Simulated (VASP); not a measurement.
## Al3Ir: single point with PBE

Al3Ir:

```
Al Ir
1.0
     4.29848    0.00000    0.00000
    -2.14924    3.72259    0.00000
     0.00000    0.00000    7.79593
Al Ir
6 2
Cartesian
  0.0000 0.0000 1.9490
  0.0000 0.0000 5.8469
  0.0000 2.4817 4.5179
  2.1492 1.2409 0.6200
  2.1492 1.2409 3.2780
  0.0000 2.4817 7.1760
  0.0000 2.4817 1.9490
  2.1492 1.2409 5.8469
```

The cell comes from a database or a generator and needn't be the stable form of this composition.

| Property | Result |
| --- | --- |
| Program | VASP 6.6.1 |
| Task | single point |
| Functional | PBE |
| Potentials or basis | VASP PAW PBE potentials, release 64 (Al, Ir) |
| Cutoff | 520 eV |
| k mesh | 6 × 6 × 2 |
| Occupations | gaussian, width 0.1 eV |
| Spin | no spin polarisation |
| Dipole correction | no |
| Further INCAR settings | ALGO = Normal; EDIFF = 1e-06; NBANDS = 28 |

* Pressure: -0.1 GPa
* Band gap on the k mesh: none (metal or under the smearing width)

Stress tensor (GPa, compression positive):
```
-0.07  0.00  0.00
 0.00 -0.07  0.00
 0.00  0.00 -0.15
```

Levels at points of the mesh, in eV from the Fermi level:
```csv
k point,band 14,band 15,band 16,band 17,band 18,band 19,band 20,band 21,band 22,band 23
"(0.00, 0.00, 0.00)",-1.40,-0.38,-0.38,0.34,1.04,1.60,1.60,2.61,2.61,2.77
"(0.50, 0.00, 0.00)",-3.27,-3.25,-3.14,-1.47,-1.41,0.01,1.07,2.47,2.60,2.74
"(0.00, 0.00, 0.50)",-3.06,0.25,0.25,0.25,0.25,0.58,0.58,2.94,2.94,2.94
"(0.50, 0.00, 0.50)",-3.30,-2.84,-2.84,-2.13,-2.13,0.59,0.59,1.49,1.49,3.36
```

Wall time 64 s on 1 thread of Intel(R) Xeon(R) Platinum 8375C CPU @ 2.90GHz (Ice Lake), with other jobs on the host, peak memory 0.24 GiB.

Caveat: the k mesh is coarse (spacing up to 0.40 Å⁻¹), so the values aren't converged. The run has no spin-orbit coupling, so splittings on Ir are missing.
